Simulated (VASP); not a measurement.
# LaSb (Fm-3m) in VASP: further runs

Runs on LaSb. Level: PBEsol. Tasks: electric field gradients.

All numbers are computed with VASP 6.6.1; they aren't measurements. Logs are shortened: lines on timing, memory, paths and dates and some standing lists are left out, and cuts for length are marked.

## 1. The cell of the first run

Symmetry: Fm-3m, No. 225, cubic system. Conventional cell: a = 6.512 Å, b = 6.512 Å, c = 6.512 Å, α = 90.00°, β = 90.00°, γ = 90.00°. La (site symmetry m-3m) has 6 Sb at 3.26 Å within 4.3 Å. Sb (site symmetry m-3m) has 6 La at 3.26 Å within 4.3 Å.

## 2. Electric field gradients, PBEsol (volume scaled by 1.01)

Input file INCAR:

```
SYSTEM = LaSb
PREC = Accurate
ENCUT = 520
EDIFF = 1E-8
ISMEAR = -1
SIGMA = 0.05
LREAL = .FALSE.
LASPH = .TRUE.
NELM = 80
ALGO = Normal
ISIF = 2
LWAVE = .FALSE.
LCHARG = .FALSE.
GGA = PS
LEFG = .TRUE.
NBANDS = 15
```

Input file KPOINTS:

```
regular mesh
0
G
  10 10 10
  0 0 0
```

Input file POSCAR:

```
LaSb
1.0
    0.0000000000      3.2557808101      3.2557808101
    3.2557808101      0.0000000000      3.2557808101
    3.2557808101      3.2557808101      0.0000000000
La Sb
1 1
Direct
    0.0000000000      0.0000000000      0.0000000000
    0.5000000000      0.5000000000      0.5000000000
```

Potentials or basis: VASP PAW PBE potentials, release 64 (La, Sb).

Launch:

```
$ cat potpaw_PBE.64/La/POTCAR potpaw_PBE.64/Sb/POTCAR > POTCAR
$ mpirun -np 1 vasp_std > vasp.out
```

OUTCAR:

```text
SYSTEM = LaSb
   PREC = Accurate
   ENCUT = 520
   EDIFF = 1E-8
   ISMEAR = -1
   LREAL = .FALSE.
   LASPH = .TRUE.
   NELM = 80
   ISIF = 2
   GGA = PS

 ion  position               nearest neighbor table
   1  0.000  0.000  0.000-   2 3.26   2 3.26   2 3.26   2 3.26   2 3.26   2 3.26
   2  0.500  0.500  0.500-   1 3.26   1 3.26   1 3.26   1 3.26   1 3.26   1 3.26

  LATTYP: Found a face centered cubic cell.
 ALAT       =     6.5115616202

  Lattice vectors:

 A1 = (   0.0000000000,   3.2557808101,   3.2557808101)
 A2 = (   3.2557808101,   0.0000000000,   3.2557808101)
 A3 = (   3.2557808101,   3.2557808101,   0.0000000000)

Analysis of symmetry for initial positions (statically):
=====================================================================
 Subroutine PRICEL returns:
 Original cell was already a primitive cell.

 Routine SETGRP: Setting up the symmetry group for a
 face centered cubic supercell.

 Subroutine GETGRP returns: Found 48 space group operations
 (whereof 48 operations were pure point group operations)
 out of a pool of 48 trial point group operations.

The static configuration has the point symmetry O_h .

Analysis of symmetry for dynamics (positions and initial velocities):
=====================================================================
 Subroutine PRICEL returns:
 Original cell was already a primitive cell.

 Routine SETGRP: Setting up the symmetry group for a
 face centered cubic supercell.

 Subroutine GETGRP returns: Found 48 space group operations
 (whereof 48 operations were pure point group operations)
 out of a pool of 48 trial point group operations.

The dynamic configuration has the point symmetry O_h .

 Subroutine INISYM returns: Found 48 space group operations
 (whereof 48 operations are pure point group operations),
 and found     1 'primitive' translations

----------------------------------------------------------------------------------------

                                     Primitive cell

  volume of cell :      69.0233

  direct lattice vectors                    reciprocal lattice vectors
     0.000000000  3.255780810  3.255780810    -0.153572992  0.153572992  0.153572992
     3.255780810  0.000000000  3.255780810     0.153572992 -0.153572992  0.153572992
     3.255780810  3.255780810  0.000000000     0.153572992  0.153572992 -0.153572992

  length of vectors
[... 129 lines left out ...]

 E-fermi :   6.4807     XC(G=0):  -9.4907

 val. band max:        6.4755487272   @ k =   0.1000   0.1000   0.0000
 cond. band min:       6.5721366221   @ k =   0.3000   0.3000   0.0000
 fundamental gap:      0.0965878949
 Fermi energy:         6.4807401104

 k-point     1 :       0.0000    0.0000    0.0000
  band No.  band energies     occupation
      1     -26.0502      2.00000
      2      -9.6646      2.00000
      3      -9.6646      2.00000
      4      -9.6646      2.00000
      5      -2.4489      2.00000
      6       6.6998      0.02470
      7       6.6998      0.02470
      8       6.6998      0.02470
      9       7.7212      0.00000
     10       7.7212      0.00000
     11       7.7212      0.00000
     12       8.4290      0.00000
     13       8.4290      0.00000
     14       8.4728      0.00000
[... 401 lines left out ...]
      2      -9.8745      2.00000
      3      -9.7443      2.00000
      4      -9.7359      2.00000
      5      -1.7578      2.00000
      6       4.3783      2.00000
      7       5.6902      2.00000
      8       5.9663      1.99993
      9       6.8169      0.00240
     10       8.6324      0.00000
     11       8.6631      0.00000
     12       8.6976      0.00000
     13       8.7063      0.00000
     14       8.8042      0.00000
     15       8.9612      0.00000

 [... further k-points ...]
[... 5 lines left out ...]
  --------------------------------------------------------------------------------------
  -------------------------------------------------------------------------------------
  Total       -0.6418711     -0.6418711     -0.6418711     -0.0000000      0.0000000      0.0000000
  in kB      -14.8991992    -14.8991992    -14.8991992     -0.0000000      0.0000000      0.0000000
  external PRESSURE =     -14.8991992 kB  Pullay stress =       0.0000000 kB

 VOLUME and BASIS-vectors are now :
 -----------------------------------------------------------------------------
  energy-cutoff  :      520.00
  volume of cell :       69.02
      direct lattice vectors                 reciprocal lattice vectors
     0.000000000  3.255780810  3.255780810    -0.153572992  0.153572992  0.153572992
     3.255780810  0.000000000  3.255780810     0.153572992 -0.153572992  0.153572992
     3.255780810  3.255780810  0.000000000     0.153572992  0.153572992 -0.153572992

 POSITION                                       TOTAL-FORCE (eV/Angst)
 -----------------------------------------------------------------------------------
      0.00000      0.00000      0.00000         0.000000     -0.000000      0.000000
      3.25578      3.25578      3.25578        -0.000000      0.000000     -0.000000
 -----------------------------------------------------------------------------------
    total drift:                                0.000000      0.000000      0.000000

  FREE ENERGIE OF THE ION-ELECTRON SYSTEM (eV)
  ---------------------------------------------------
  free  energy   TOTEN  =       -12.4039989872 eV

  energy  without entropy=      -12.4021064988  energy(sigma->0) =      -12.40305274

 Electric field gradients (V/A^2)
---------------------------------------------------------------------
 ion       V_xx      V_yy      V_zz      V_xy      V_xz      V_yz
---------------------------------------------------------------------
   1      -0.000     0.000     0.000     0.000     0.000     0.000
   2       0.000    -0.000    -0.000    -0.000    -0.000    -0.000
---------------------------------------------------------------------

 Electric field gradients after diagonalization (V/A^2)
 (convention: |V_zz| > |V_xx| > |V_yy|)
----------------------------------------------------------------------
 ion       V_xx      V_yy      V_zz     asymmetry (V_yy - V_xx)/ V_zz
----------------------------------------------------------------------
   1      -0.000    -0.000     0.000       0.000
   2       0.000     0.000    -0.000       0.000
----------------------------------------------------------------------

           NMR quadrupolar parameters

 Cq : quadrupolar parameter    Cq=e*Q*V_zz/h
 eta: asymmetry parameters     (V_yy - V_xx)/ V_zz
 Q  : nuclear electric quadrupole moment in mb (millibarn)
----------------------------------------------------------------------
 ion       Cq(MHz)       eta       Q (mb)
----------------------------------------------------------------------
   1       0.000       0.000       1.000
   2      -0.000       0.000       1.000
----------------------------------------------------------------------
```

Run time: 1.9 min. Hardware: 1 thread of Intel Xeon Platinum 8259CL at 2.50GHz (Skylake/Cascade Lake), shared host; peak memory 0.25 GiB.

What came out:

```yaml
Free_energy: -12.4040 eV
Pressure: -1.5 GPa
Band_gap_on_the_k_mesh: zero (band 8 reaches 6.70 eV, above the bottom of band 9 at 6.20 eV)
```

Caveat: without QUAD_EFG the Cq values of the log hold for a quadrupole moment of 1 mb, not for the nuclei; the PAW data sets were made with another functional, which shifts forces and pressure a little; spin-orbit coupling is left out, which moves the levels of the heavy elements.

## 3. Electric field gradients, PBEsol (volume scaled by 1.01)

Input file INCAR:

```
PREC = Accurate
ENCUT = 520
EDIFF = 1E-8
ISMEAR = -1
SIGMA = 0.05
LREAL = False
LASPH = True
NELM = 80
ALGO = Normal
ISIF = 2
LWAVE = False
LCHARG = False
GGA = PS
LEFG = True
NBANDS = 15
```

Input file KPOINTS:

```
regular mesh
0
Gamma
  10 10 10
```

POSCAR is that of step 2.

Potentials or basis: VASP PAW PBE potentials, release 64 (La, Sb).

Launch:

```
$ cat potpaw_PBE.64/La/POTCAR potpaw_PBE.64/Sb/POTCAR > POTCAR
$ mpirun -np 1 vasp_std > vasp.out
```

OUTCAR:

```text
PREC = Accurate
   ENCUT = 520
   EDIFF = 1E-8
   ISMEAR = -1
   LREAL = False
   LASPH = True
   NELM = 80
   ISIF = 2
   GGA = PS

 ion  position               nearest neighbor table
   1  0.000  0.000  0.000-   2 3.26   2 3.26   2 3.26   2 3.26   2 3.26   2 3.26
   2  0.500  0.500  0.500-   1 3.26   1 3.26   1 3.26   1 3.26   1 3.26   1 3.26

  LATTYP: Found a face centered cubic cell.
 ALAT       =     6.5115616202

  Lattice vectors:

 A1 = (   0.0000000000,   3.2557808101,   3.2557808101)
 A2 = (   3.2557808101,   0.0000000000,   3.2557808101)
 A3 = (   3.2557808101,   3.2557808101,   0.0000000000)

Analysis of symmetry for initial positions (statically):
[... 642 lines left out ...]
  free  energy   TOTEN  =       -12.4039989872 eV

  energy  without entropy=      -12.4021064988  energy(sigma->0) =      -12.40305274

 Electric field gradients (V/A^2)
---------------------------------------------------------------------
 ion       V_xx      V_yy      V_zz      V_xy      V_xz      V_yz
---------------------------------------------------------------------
   1      -0.000     0.000     0.000     0.000     0.000     0.000
   2       0.000    -0.000    -0.000    -0.000    -0.000    -0.000
---------------------------------------------------------------------

 Electric field gradients after diagonalization (V/A^2)
 (convention: |V_zz| > |V_xx| > |V_yy|)
----------------------------------------------------------------------
 ion       V_xx      V_yy      V_zz     asymmetry (V_yy - V_xx)/ V_zz
----------------------------------------------------------------------
   1      -0.000    -0.000     0.000       0.000
   2       0.000     0.000    -0.000       0.000
----------------------------------------------------------------------

           NMR quadrupolar parameters

 Cq : quadrupolar parameter    Cq=e*Q*V_zz/h
 eta: asymmetry parameters     (V_yy - V_xx)/ V_zz
 Q  : nuclear electric quadrupole moment in mb (millibarn)
----------------------------------------------------------------------
 ion       Cq(MHz)       eta       Q (mb)
----------------------------------------------------------------------
   1       0.000       0.000       1.000
   2      -0.000       0.000       1.000
----------------------------------------------------------------------
```

OSZICAR:

```text
N       E                     dE             d eps       ncg     rms          rms(c)
DAV:   1     0.132049094415E+03    0.13205E+03   -0.54381E+03  1410   0.123E+03
DAV:   2     0.136222218563E+01   -0.13069E+03   -0.12047E+03  1823   0.186E+02
DAV:   3    -0.116947128305E+02   -0.13057E+02   -0.12798E+02  1997   0.100E+02
DAV:   4    -0.124721455877E+02   -0.77743E+00   -0.77524E+00  2634   0.192E+01
DAV:   5    -0.124937616399E+02   -0.21616E-01   -0.21605E-01  1787   0.300E+00    0.329E+00
DAV:   6    -0.124148624447E+02    0.78899E-01   -0.16484E-01  2176   0.189E+00    0.209E+00
DAV:   7    -0.124013163002E+02    0.13546E-01   -0.73989E-02  2391   0.156E+00    0.685E-01
DAV:   8    -0.124032246999E+02   -0.19084E-02   -0.16476E-02  2274   0.109E+00    0.140E-01
DAV:   9    -0.124035479603E+02   -0.32326E-03   -0.25516E-03  2662   0.416E-01    0.933E-02
DAV:  10    -0.124038733793E+02   -0.32542E-03   -0.95795E-04  2109   0.219E-01    0.381E-02
DAV:  11    -0.124039450667E+02   -0.71687E-04   -0.38827E-04  2737   0.140E-01    0.346E-02
DAV:  12    -0.124039762465E+02   -0.31180E-04   -0.62367E-05  1932   0.496E-02    0.237E-02
DAV:  13    -0.124039970002E+02   -0.20754E-04   -0.97819E-05  2273   0.605E-02    0.105E-02
DAV:  14    -0.124039990024E+02   -0.20022E-05   -0.19784E-05  2567   0.286E-02    0.326E-03
DAV:  15    -0.124039990432E+02   -0.40774E-07   -0.12194E-06  2365   0.600E-03    0.207E-03
DAV:  16    -0.124039989992E+02    0.43936E-07   -0.19853E-07  2110   0.254E-03    0.384E-04
DAV:  17    -0.124039989888E+02    0.10475E-07   -0.27432E-08  2052   0.113E-03    0.192E-04
DAV:  18    -0.124039989872E+02    0.15466E-08   -0.30109E-09   887   0.475E-04
   1 F= -.12403999E+02 E0= -.12403053E+02  d E =-.189249E-02
```

It took 2.3 min on 1 thread of Intel Xeon Platinum 8259CL at 2.50GHz (Skylake/Cascade Lake), shared host; peak memory 0.24 GiB.

Results:

```
Free energy            : -12.4040 eV
Pressure               : -1.5 GPa
Band gap on the k mesh : zero (band 8 reaches 6.70 eV, above the bottom of band 9 at 6.20 eV)
```

Levels at points of the mesh, in eV from the Fermi level:
| k point | band 4 | band 5 | band 6 | band 7 | band 8 | band 9 | band 10 | band 11 | band 12 | band 13 |
| --- | --- | --- | --- | --- | --- | --- | --- | --- | --- | --- |
| (0.00, 0.00, 0.00) | -16.15 | -8.93 | 0.22 | 0.22 | 0.22 | 1.24 | 1.24 | 1.24 | 1.95 | 1.95 |
| (0.50, 0.00, 0.00) | -16.16 | -7.64 | -3.23 | -1.63 | -1.63 | 1.85 | 2.10 | 2.10 | 2.30 | 2.30 |
| (0.50, 0.50, 0.00) | -16.24 | -8.36 | -1.53 | -0.29 | -0.28 | -0.28 | 2.17 | 2.20 | 2.25 | 2.25 |

Caveat: without QUAD_EFG the Cq values of the log hold for a quadrupole moment of 1 mb, not for the nuclei; the PAW data sets were made with another functional, which shifts forces and pressure a little; spin-orbit coupling is left out, which moves the levels of the heavy elements.

## 4. Electric field gradients, PBEsol (volume scaled by 1.02)

Input file INCAR:

```
SYSTEM = LaSb
ALGO = Normal ; EDIFF = 1E-8
ENCUT = 520 ; GGA = PS
ISIF = 2 ; ISMEAR = -1
LASPH = .TRUE. ; LCHARG = .FALSE.
LEFG = .TRUE. ; LREAL = .FALSE.
LWAVE = .FALSE. ; NBANDS = 15
NELM = 100 ; PREC = Accurate
SIGMA = 0.05
```

Input file KPOINTS:

```
k-points
0
G
  10 10 10
  0 0 0
```

Input file POSCAR:

```
LaSb
1.0
    0.0000000000      3.2664906925      3.2664906925
    3.2664906925      0.0000000000      3.2664906925
    3.2664906925      3.2664906925      0.0000000000
La Sb
1 1
Direct
    0.0000000000      0.0000000000      0.0000000000
    0.5000000000      0.5000000000      0.5000000000
```

Potentials or basis: VASP PAW PBE potentials, release 64 (La, Sb).

Launch:

```
$ cat potpaw_PBE.64/La/POTCAR potpaw_PBE.64/Sb/POTCAR > POTCAR
$ mpirun -np 1 vasp_std > vasp.out
```

OUTCAR:

```text
SYSTEM = LaSb
   EDIFF = 1E-8
   ENCUT = 520
   GGA = PS
   ISIF = 2
   ISMEAR = -1
   LASPH = .TRUE.
   LREAL = .FALSE.
   NELM = 100
   PREC = Accurate

 ion  position               nearest neighbor table
   1  0.000  0.000  0.000-   2 3.27   2 3.27   2 3.27   2 3.27   2 3.27   2 3.27
   2  0.500  0.500  0.500-   1 3.27   1 3.27   1 3.27   1 3.27   1 3.27   1 3.27

  LATTYP: Found a face centered cubic cell.
 ALAT       =     6.5329813850

  Lattice vectors:

 A1 = (   0.0000000000,   3.2664906925,   3.2664906925)
[... 645 lines left out ...]
  ---------------------------------------------------
  free  energy   TOTEN  =       -12.3966175534 eV

  energy  without entropy=      -12.3947700875  energy(sigma->0) =      -12.39569382

 Electric field gradients (V/A^2)
---------------------------------------------------------------------
 ion       V_xx      V_yy      V_zz      V_xy      V_xz      V_yz
---------------------------------------------------------------------
   1       0.000    -0.000     0.000     0.000     0.000     0.000
   2      -0.000    -0.000     0.000    -0.000    -0.000    -0.000
---------------------------------------------------------------------

 Electric field gradients after diagonalization (V/A^2)
 (convention: |V_zz| > |V_xx| > |V_yy|)
----------------------------------------------------------------------
 ion       V_xx      V_yy      V_zz     asymmetry (V_yy - V_xx)/ V_zz
----------------------------------------------------------------------
   1      -0.000    -0.000     0.000       0.000
   2       0.000     0.000    -0.000       0.000
----------------------------------------------------------------------

           NMR quadrupolar parameters

 Cq : quadrupolar parameter    Cq=e*Q*V_zz/h
 eta: asymmetry parameters     (V_yy - V_xx)/ V_zz
 Q  : nuclear electric quadrupole moment in mb (millibarn)
----------------------------------------------------------------------
 ion       Cq(MHz)       eta       Q (mb)
----------------------------------------------------------------------
   1       0.000       0.000       1.000
   2      -0.000       0.000       1.000
----------------------------------------------------------------------
```

OSZICAR:

```text
N       E                     dE             d eps       ncg     rms          rms(c)
DAV:   1     0.132104150002E+03    0.13210E+03   -0.53739E+03  1410   0.123E+03
DAV:   2     0.150224261212E+01   -0.13060E+03   -0.12032E+03  1809   0.186E+02
DAV:   3    -0.116530459274E+02   -0.13155E+02   -0.12842E+02  2067   0.101E+02
DAV:   4    -0.124635692461E+02   -0.81052E+00   -0.80595E+00  2583   0.192E+01
[... 10 lines left out ...]
DAV:  15    -0.123966175615E+02   -0.96227E-07   -0.94500E-07  2439   0.859E-03    0.104E-03
DAV:  16    -0.123966175920E+02   -0.30503E-07   -0.10116E-07  2092   0.177E-03    0.492E-04
DAV:  17    -0.123966175808E+02    0.11203E-07   -0.50154E-09   948   0.589E-04    0.413E-04
DAV:  18    -0.123966175619E+02    0.18909E-07   -0.80685E-09  1034   0.777E-04    0.706E-05
DAV:  19    -0.123966175534E+02    0.84951E-08   -0.17253E-09   880   0.655E-04
   1 F= -.12396618E+02 E0= -.12395694E+02  d E =-.184747E-02
```

Run time: 1.7 min. Hardware: 1 thread of Intel Xeon Platinum 8259CL at 2.50GHz (Skylake/Cascade Lake), shared host; peak memory 0.25 GiB.

What came out:

| Item | Value |
| --- | --- |
| Free energy | -12.3966 eV |
| Pressure | -2.0 GPa |
| Band gap on the k mesh | zero (band 8 reaches 6.60 eV, above the bottom of band 9 at 6.12 eV) |

Levels at points of the mesh, in eV from the Fermi level:
| k point | band 6 | band 7 | band 8 | band 9 | band 10 | band 11 |
| --- | --- | --- | --- | --- | --- | --- |
| (0.00, 0.00, 0.00) | 0.21 | 0.21 | 0.21 | 1.24 | 1.24 | 1.24 |
| (0.50, 0.00, 0.00) | -3.21 | -1.62 | -1.62 | 1.83 | 2.07 | 2.07 |
| (0.50, 0.50, 0.00) | -1.53 | -0.29 | -0.29 | -0.27 | 2.14 | 2.17 |

Caveat: without QUAD_EFG the Cq values of the log hold for a quadrupole moment of 1 mb, not for the nuclei; the PAW data sets were made with another functional, which shifts forces and pressure a little; spin-orbit coupling is left out, which moves the levels of the heavy elements.

[end of part 1 of 2]
